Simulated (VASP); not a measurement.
# B3Ru2 (P6_3/mmc) in VASP: notebook

B3Ru2 is run at these levels: r2SCAN; tasks: single point.

Everything below comes from runs of VASP 6.6.1. Logs are shortened: lines on timing, memory, paths and dates and some standing lists are left out, and cuts for length are marked.

### 1 The cell of the first run

It takes space group P6_3/mmc (No. 194, hexagonal). Conventional cell: a = 2.948 Å, b = 2.948 Å, c = 12.941 Å, α = 90.00°, β = 90.00°, γ = 120.00°. Within 2.5 Å of B (site symmetry 3m) lie 3 B at 1.88 Å and 4 Ru at 2.20 to 2.21 Å. B (site symmetry -6m2) has 6 Ru at 2.22 Å and 2 B at 2.84 Å within 2.9 Å. Ru (site symmetry 3m) has 7 B at 2.20 to 2.22 Å and 1 Ru at 2.85 Å within 2.9 Å.

### 2 Single point, r2SCAN

POSCAR reads:

```
B3Ru2
1.0
    2.9478693849     -0.0000000029      0.0000000000
   -1.4739346900      2.5529297758      0.0000000000
    0.0000000000      0.0000000000     12.9409312800
B Ru
6 4
Direct
    0.3333333333      0.6666666667      0.9693144610
    0.6666666667      0.3333333333      0.4693144610
    0.3333333333      0.6666666667      0.5306855390
    0.6666666667      0.3333333333      0.0306855390
    0.3333333333      0.6666666667      0.7500000000
    0.6666666667      0.3333333333      0.2500000000
    0.3333333333      0.6666666667      0.1396969468
    0.6666666667      0.3333333333      0.6396969468
    0.3333333333      0.6666666667      0.3603030532
    0.6666666667      0.3333333333      0.8603030532
```

INCAR.step1 reads:

```
PREC = Accurate
ENCUT = 520
ISMEAR = -1
SIGMA = 0.1
LREAL = False
LASPH = True
NELM = 80
NBANDS = 48
GGA = PE
ALGO = Normal
EDIFF = 1E-4
LWAVE = True
LCHARG = False
```

INCAR.step2 reads:

```
PREC = Accurate
ENCUT = 520
EDIFF = 1E-6
ISMEAR = -1
SIGMA = 0.1
LREAL = False
LASPH = True
NELM = 80
ALGO = Normal
ISIF = 2
LWAVE = False
LCHARG = False
METAGGA = R2SCAN
LMIXTAU = True
NBANDS = 48
ISTART = 1
```

KPOINTS reads:

```
regular mesh
0
Gamma
  13 13 3
```

Potentials or basis: VASP PAW PBE potentials, release 64 (B, Ru_pv).

Launch:

```
cat potpaw_PBE.64/B/POTCAR potpaw_PBE.64/Ru_pv/POTCAR > POTCAR
cp INCAR.step1 INCAR
mpirun -np 1 vasp_std > vasp.out
cp INCAR.step2 INCAR
mpirun -np 1 vasp_std > vasp.out
```

OUTCAR:

```text
PREC = Accurate
   ENCUT = 520
   EDIFF = 1E-6
   ISMEAR = -1
   LREAL = False
   LASPH = True
   NELM = 80
   ISIF = 2
   METAGGA = R2SCAN
   ISTART = 1

 ion  position               nearest neighbor table
   1  0.333  0.667  0.969-   4 1.88   4 1.88   4 1.88   7 2.20  10 2.21  10 2.21  10 2.21
   2  0.667  0.333  0.469-   3 1.88   3 1.88   3 1.88   8 2.20   9 2.21   9 2.21   9 2.21
   3  0.333  0.667  0.531-   2 1.88   2 1.88   2 1.88   9 2.20   8 2.21   8 2.21   8 2.21
   4  0.667  0.333  0.031-   1 1.88   1 1.88   1 1.88  10 2.20   7 2.21   7 2.21   7 2.21
   5  0.333  0.667  0.750-   8 2.22  10 2.22   8 2.22  10 2.22   8 2.22  10 2.22
   6  0.667  0.333  0.250-   7 2.22   9 2.22   7 2.22   9 2.22   7 2.22   9 2.22
   7  0.333  0.667  0.140-   1 2.20   4 2.21   4 2.21   4 2.21   6 2.22   6 2.22   6 2.22   9 2.85

   8  0.667  0.333  0.640-   2 2.20   3 2.21   3 2.21   3 2.21   5 2.22   5 2.22   5 2.22  10 2.85

   9  0.333  0.667  0.360-   3 2.20   2 2.21   2 2.21   2 2.21   6 2.22   6 2.22   6 2.22   7 2.85

  10  0.667  0.333  0.860-   4 2.20   1 2.21   1 2.21   1 2.21   5 2.22   5 2.22   5 2.22   8 2.85

  LATTYP: Found a hexagonal cell.
 ALAT       =     2.9478693849
 C/A-ratio  =     4.3899269575

  Lattice vectors:

 A1 = (   2.9478693849,  -0.0000000029,   0.0000000000)
 A2 = (  -1.4739346900,   2.5529297758,   0.0000000000)
 A3 = (   0.0000000000,   0.0000000000,  12.9409312800)

Analysis of symmetry for initial positions (statically):
=====================================================================
 Subroutine PRICEL returns:
 Original cell was already a primitive cell.

 Routine SETGRP: Setting up the symmetry group for a
 hexagonal supercell.

 Subroutine GETGRP returns: Found 24 space group operations
 (whereof 12 operations were pure point group operations)
 out of a pool of 24 trial point group operations.

The static configuration has the point symmetry D_3d.
 The point group associated with its full space group is D_6h.

Analysis of symmetry for dynamics (positions and initial velocities):
=====================================================================
 Subroutine PRICEL returns:
 Original cell was already a primitive cell.

 Routine SETGRP: Setting up the symmetry group for a
 hexagonal supercell.

 Subroutine GETGRP returns: Found 24 space group operations
 (whereof 12 operations were pure point group operations)
 out of a pool of 24 trial point group operations.

The dynamic configuration has the point symmetry D_3d.
 The point group associated with its full space group is D_6h.

 Subroutine INISYM returns: Found 24 space group operations
 (whereof 12 operations are pure point group operations),
 and found     1 'primitive' translations

----------------------------------------------------------------------------------------

                                     Primitive cell

  volume of cell :      97.3896

  direct lattice vectors                    reciprocal lattice vectors
     2.947869385 -0.000000003  0.000000000     0.339228056  0.195853409  0.000000000
    -1.473934690  2.552929776  0.000000000     0.000000000  0.391706819  0.000000000
     0.000000000  0.000000000 12.940931280     0.000000000  0.000000000  0.077274191

  length of vectors
     2.947869385  2.947869385 12.940931280     0.391706819  0.391706819  0.077274191

  position of ions in fractional coordinates (direct lattice)
     0.333333333  0.666666667  0.969314461
     0.666666667  0.333333333  0.469314461
     0.333333333  0.666666667  0.530685539
     0.666666667  0.333333333  0.030685539
     0.333333333  0.666666667  0.750000000
     0.666666667  0.333333333  0.250000000
     0.333333333  0.666666667  0.139696947
     0.666666667  0.333333333  0.639696947
     0.333333333  0.666666667  0.360303053
     0.666666667  0.333333333  0.860303053

  ion indices of the primitive-cell ions
   primitive index   ion index
                 1           1
                 2           2
                 3           3
                 4           4
                 5           5
                 6           6
                 7           7
                 8           8
                 9           9
                10          10

----------------------------------------------------------------------------------------

 KPOINTS: regular mesh

Automatic generation of k-mesh.
 Grid dimensions read from file:
 generate k-points for:   13   13    3

 Generating k-lattice:

  Cartesian coordinates                     Fractional coordinates (reciprocal lattice)
     0.026094466  0.015065647  0.000000000     0.076923077  0.000000000  0.000000000
     0.000000000  0.030131294  0.000000000     0.000000000  0.076923077  0.000000000
     0.000000000  0.000000000  0.025758064     0.000000000  0.000000000  0.333333333

  Length of vectors
     0.030131294  0.030131294  0.025758064

  Shift w.r.t. Gamma in fractional coordinates (k-lattice)
     0.000000000  0.000000000  0.000000000

 Subroutine IBZKPT returns following result:
 ===========================================

 Found     42 irreducible k-points:

 Following reciprocal coordinates:
            Coordinates               Weight
  0.000000  0.000000  0.000000      1.000000
  0.076923  0.000000  0.000000      6.000000
  0.153846  0.000000  0.000000      6.000000
  0.230769  0.000000  0.000000      6.000000
  0.307692  0.000000  0.000000      6.000000
  0.384615  0.000000  0.000000      6.000000
[... 16 lines left out ...]
  0.076923  0.000000  0.333333     12.000000
  0.153846  0.000000  0.333333     12.000000
 [... further k-points ...]
   k-points           NKPTS =     42   k-points in BZ     NKDIM =     42   number of bands    NBANDS=     48
   number of dos      NEDOS =    301   number of ions     NIONS =     10
   total plane-waves  NPLWV =  55296
   dimension x,y,z NGX =    24 NGY =   24 NGZ =   96
   dimension x,y,z NGXF=    48 NGYF=   48 NGZF=  192
   ions per type =               6   4
   NGX,Y,Z   is equivalent  to a cutoff of  13.53, 13.53, 12.33 a.u.
   NGXF,Y,Z  is equivalent  to a cutoff of  27.07, 27.07, 24.67 a.u.
 SYSTEM =  unknown system
   PREC   = accura    normal or accurate (medium, high low for compatibility)
   ISTART =      1    job   : 0-new  1-cont  2-samecut
   ICHARG =      0    charge: 1-file 2-atom 10-const
   ISPIN  =      1    spin polarized calculation?
   LNONCOLLINEAR =      F non collinear calculations
   LSORBIT =      F    spin-orbit coupling
   LASPH  =      T    aspherical Exc in radial PAW
   ENCUT  =  520.0 eV  38.22 Ry    6.18 a.u.   5.48  5.48 24.06*2*pi/ulx,y,z
   NELM   =     80;   NELMIN=  2; NELMDL=  0     # of ELM steps
   EDIFF  = 0.1E-05   stopping-criterion for ELM
   LREAL  =      F    real-space projection
   EDIFFG = 0.1E-04   stopping-criterion for IOM
   NSW    =      0    number of steps for IOM
   IBRION =     -1    ionic relax: 0-MD 1-quasi-New 2-CG
   NFREE  =      0    steps in history (QN), initial steepest desc. (CG)
   ISIF   =      2    stress and relaxation
   ISYM   =      2    0-nonsym 1-usesym 2-fastsym
   POTIM  = 0.5000    time-step for ionic-motion
   TEBEG  =    0.0;   TEEND  =   0.0 temperature during run
   PSTRESS=    0.0 pullay stress
   NELECT =      74.0000    total number of electrons
   NUPDOWN=      -1.0000    fix difference up-down
   EMIN   =  10.00;   EMAX   =-10.00  energy-range for DOS
   EFERMI =   0.00;   METHOD = LEGACY
   ISMEAR =    -1;   SIGMA  =   0.10  broadening in eV -4-tet -1-fermi 0-gaus
   EFERMI_NEDOS =   21; number of points for ismear=-14 and -15
   IALGO  =     38    algorithm
   IMIX   =      4    mixing-type and parameters
     AMIX     =   0.40;   BMIX     =  1.00
     AMIX_MAG =   1.60;   BMIX_MAG =  1.00
  volume/ion in A,a.u.               =       9.74        65.72
  Fermi-wavevector in a.u.,A,eV,Ry     =   1.493876  2.823016 30.363649  2.231665
  Thomas-Fermi vector in A             =   2.606221
   LORBIT       =      0    0 simple, 1 ext, 2 COOP (PROOUT), +10 PAW based schemes
   METAGGA = R2SCAN    functional components
   LHFCALC =     F    Hartree Fock is set to
   AEXX    =    0.0000 exact exchange contribution
   IVDW    =     0    specifies the selected vdW correction
   LEPSILON=     F    determine dielectric tensor
   LRPA    =     F    only Hartree local field effects (RPA)
 non-spin polarized calculation
  energy-cutoff  :      520.00
  volume of cell :       97.39
 maximum number of plane-waves:      2667
 NGX is ok and might be reduce to    24
   NGX = 11   NGY = 11   NGZ = 49

 number of electron      73.9999996 magnetization

 Free energy of the ion-electron system (eV)
  ---------------------------------------------------
  ext. energy  EPLUGINS =         0.00000000
  ---------------------------------------------------
  free energy    TOTEN  =      -149.23059356 eV

  energy without entropy =     -149.17327836  energy(sigma->0) =     -149.20193596

 E-fermi :  10.3270     XC(G=0): -14.1790

 val. band max:       10.2248096581   @ k =   0.3846   0.2308   0.3333
 cond. band min:      10.3774183074   @ k =   0.3846   0.0769   0.0000
 fundamental gap:      0.1526086494
 Fermi energy:        10.3270493388

 k-point     1 :       0.0000    0.0000    0.0000
  band No.  band energies     occupation
      1     -34.7757      2.00000
      2     -34.7625      2.00000
      3     -34.5930      2.00000
      4     -34.5794      2.00000
      5     -34.1649      2.00000
      6     -34.1649      2.00000
[... 40 lines left out ...]
     47      16.0557      0.00000
     48      16.0557      0.00000

 k-point     2 :       0.0769    0.0000    0.0000
  band No.  band energies     occupation
      1     -34.7720      2.00000
      2     -34.7591      2.00000
      3     -34.5898      2.00000
      4     -34.5765      2.00000
      5     -34.1865      2.00000
      6     -34.1855      2.00000
[... 1114 lines left out ...]
 k-point    24 :       0.1538    0.0000    0.3333
  band No.  band energies     occupation
      1     -34.7589      2.00000
      2     -34.7530      2.00000
      3     -34.5776      2.00000
      4     -34.5715      2.00000
      5     -34.2458      2.00000
      6     -34.2454      2.00000
[... 40 lines left out ...]
     47      15.9799      0.00000
     48      16.1466      0.00000

 [... further k-points ...]

------------------------ aborting loop because EDIFF is reached ----------------------------------------

  FORCE on cell =-STRESS in cart. coord.  units (eV):
  Direction    XX          YY          ZZ          XY          YZ          ZX
  --------------------------------------------------------------------------------------
  -------------------------------------------------------------------------------------
  Total       -6.1427164     -6.1427164     -8.4799961      0.0000000      0.0000000     -0.0000000
  in kB     -101.0551412   -101.0551412   -139.5062289      0.0000000      0.0000000     -0.0000000
  external PRESSURE =    -113.8721704 kB  Pullay stress =       0.0000000 kB

 VOLUME and BASIS-vectors are now :
 -----------------------------------------------------------------------------
  energy-cutoff  :      520.00
  volume of cell :       97.39
      direct lattice vectors                 reciprocal lattice vectors
     2.947869385 -0.000000003  0.000000000     0.339228056  0.195853409  0.000000000
    -1.473934690  2.552929776  0.000000000     0.000000000  0.391706819  0.000000000
     0.000000000  0.000000000 12.940931280     0.000000000  0.000000000  0.077274191

 POSITION                                       TOTAL-FORCE (eV/Angst)
 -----------------------------------------------------------------------------------
      0.00000      1.70195     12.54383        -0.000000     -0.000000      0.005687
      1.47393      0.85098      6.07337         0.000000      0.000000      0.005687
      0.00000      1.70195      6.86757        -0.000000      0.000000     -0.005687
      1.47393      0.85098      0.39710         0.000000      0.000000     -0.005687
      0.00000      1.70195      9.70570        -0.000000     -0.000000      0.000000
      1.47393      0.85098      3.23523         0.000000     -0.000000      0.000000
      0.00000      1.70195      1.80781         0.000000     -0.000000     -0.012958
      1.47393      0.85098      8.27827        -0.000000     -0.000000     -0.012958
      0.00000      1.70195      4.66266         0.000000      0.000000      0.012958
      1.47393      0.85098     11.13312        -0.000000      0.000000      0.012958
 -----------------------------------------------------------------------------------
    total drift:                               -0.000000      0.000000     -0.000000

  FREE ENERGIE OF THE ION-ELECTRON SYSTEM (eV)
  ---------------------------------------------------
  free  energy   TOTEN  =      -149.2305935551 eV

  energy  without entropy=     -149.1732783574  energy(sigma->0) =     -149.20193596
```

Run time: 18 min. Hardware: 1 thread of Oxide Virtual Turin-like, shared host; peak memory 0.29 GiB.

What came out:

```yaml
Free_energy: -149.2306 eV
Pressure: -11.4 GPa
Largest_force: 0.013 eV/Å
Band_gap_on_the_k_mesh: zero (band 37 reaches 11.06 eV, above the bottom of band 38 at 8.74 eV)
```

Forces in eV/Å, atoms in the order of the input:
```
B    0.000  0.000  0.006
B    0.000  0.000  0.006
B    0.000  0.000 -0.006
B    0.000  0.000 -0.006
B    0.000  0.000  0.000
B    0.000  0.000  0.000
Ru   0.000  0.000 -0.013
Ru   0.000  0.000 -0.013
Ru   0.000  0.000  0.013
Ru   0.000  0.000  0.013
```

Stress tensor (GPa, compression positive):
```
-10.11   0.00   0.00
  0.00 -10.11   0.00
  0.00   0.00 -13.95
```

Caveat: the PAW data sets were made with another functional, which shifts forces and pressure a little.

### 3 Single point, r2SCAN

This run uses another cell than the first one, of 9.93 Å³/atom, 1.019 times its volume.

POSCAR reads:

```
B3Ru2
1.0
    2.9666461285     -0.0000000029      0.0000000000
   -1.4833230617      2.5691909128      0.0000000000
    0.0000000000      0.0000000000     13.0233598200
B Ru
6 4
Direct
    0.3333333333      0.6666666667      0.9693330844
    0.6666666667      0.3333333333      0.4693330844
    0.3333333333      0.6666666667      0.5306669156
    0.6666666667      0.3333333333      0.0306669156
    0.3333333333      0.6666666667      0.7500000000
    0.6666666667      0.3333333333      0.2500000000
    0.3333333333      0.6666666667      0.1395555706
    0.6666666667      0.3333333333      0.6395555706
    0.3333333333      0.6666666667      0.3604444294
    0.6666666667      0.3333333333      0.8604444294
```

INCAR.step1 reads:

```
  PREC = Accurate
  ENCUT = 520
  ISMEAR = -1
  SIGMA = 0.1
  LREAL = F
  LASPH = T
  NELM = 60
  NBANDS = 48
  GGA = PE
  ALGO = Normal
  EDIFF = 1E-4
  LWAVE = T
  LCHARG = F
```

INCAR.step2 reads:

```
  PREC = Accurate
  ENCUT = 520
  EDIFF = 1E-7
  ISMEAR = -1
  SIGMA = 0.1
  LREAL = F
  LASPH = T
  NELM = 60
  ALGO = Normal
  ISIF = 2
  LWAVE = F
  LCHARG = T
  METAGGA = R2SCAN
  LMIXTAU = T
  LELF = T
  LVHAR = T
  NBANDS = 48
  ISTART = 1
```

KPOINTS reads:

```
Automatic mesh
0
Gamma
  13 13 3
```

Potentials or basis: VASP PAW PBE potentials, release 64 (B, Ru_pv).

Launch:

```
cat potpaw_PBE.64/B/POTCAR potpaw_PBE.64/Ru_pv/POTCAR > POTCAR
cp INCAR.step1 INCAR
mpirun -np 1 vasp_std > vasp.out
cp INCAR.step2 INCAR
mpirun -np 1 vasp_std > vasp.out
```

Run time: 23 min. Hardware: 1 thread of Oxide Virtual Turin-like, shared host; peak memory 0.29 GiB.

It converged, with:

```yaml
Free_energy: -149.0694 eV
Pressure: -16.3 GPa
Largest_force: 0.016 eV/Å
Band_gap_on_the_k_mesh: zero (band 37 reaches 10.74 eV, above the bottom of band 38 at 8.49 eV)
```

Forces on the atoms (eV/Å):
```
B    0.000  0.000  0.005
B    0.000  0.000  0.005
B    0.000  0.000 -0.005
B    0.000  0.000 -0.005
B    0.000  0.000  0.000
B    0.000  0.000  0.000
Ru   0.000  0.000 -0.016
Ru   0.000  0.000 -0.016
Ru   0.000  0.000  0.016
Ru   0.000  0.000  0.016
```

Stress tensor (GPa, compression positive):
```
-14.51   0.00   0.00
  0.00 -14.51   0.00
  0.00   0.00 -19.93
```

Levels at points of the mesh, in eV from the Fermi level:
```csv
k point,band 36,band 37,band 38,band 39,band 40,band 41
"(0.00, 0.00, 0.00)",-1.98,-1.25,-1.25,1.20,1.36,2.89
```

Caveat: the PAW data sets were made with another functional, which shifts forces and pressure a little.
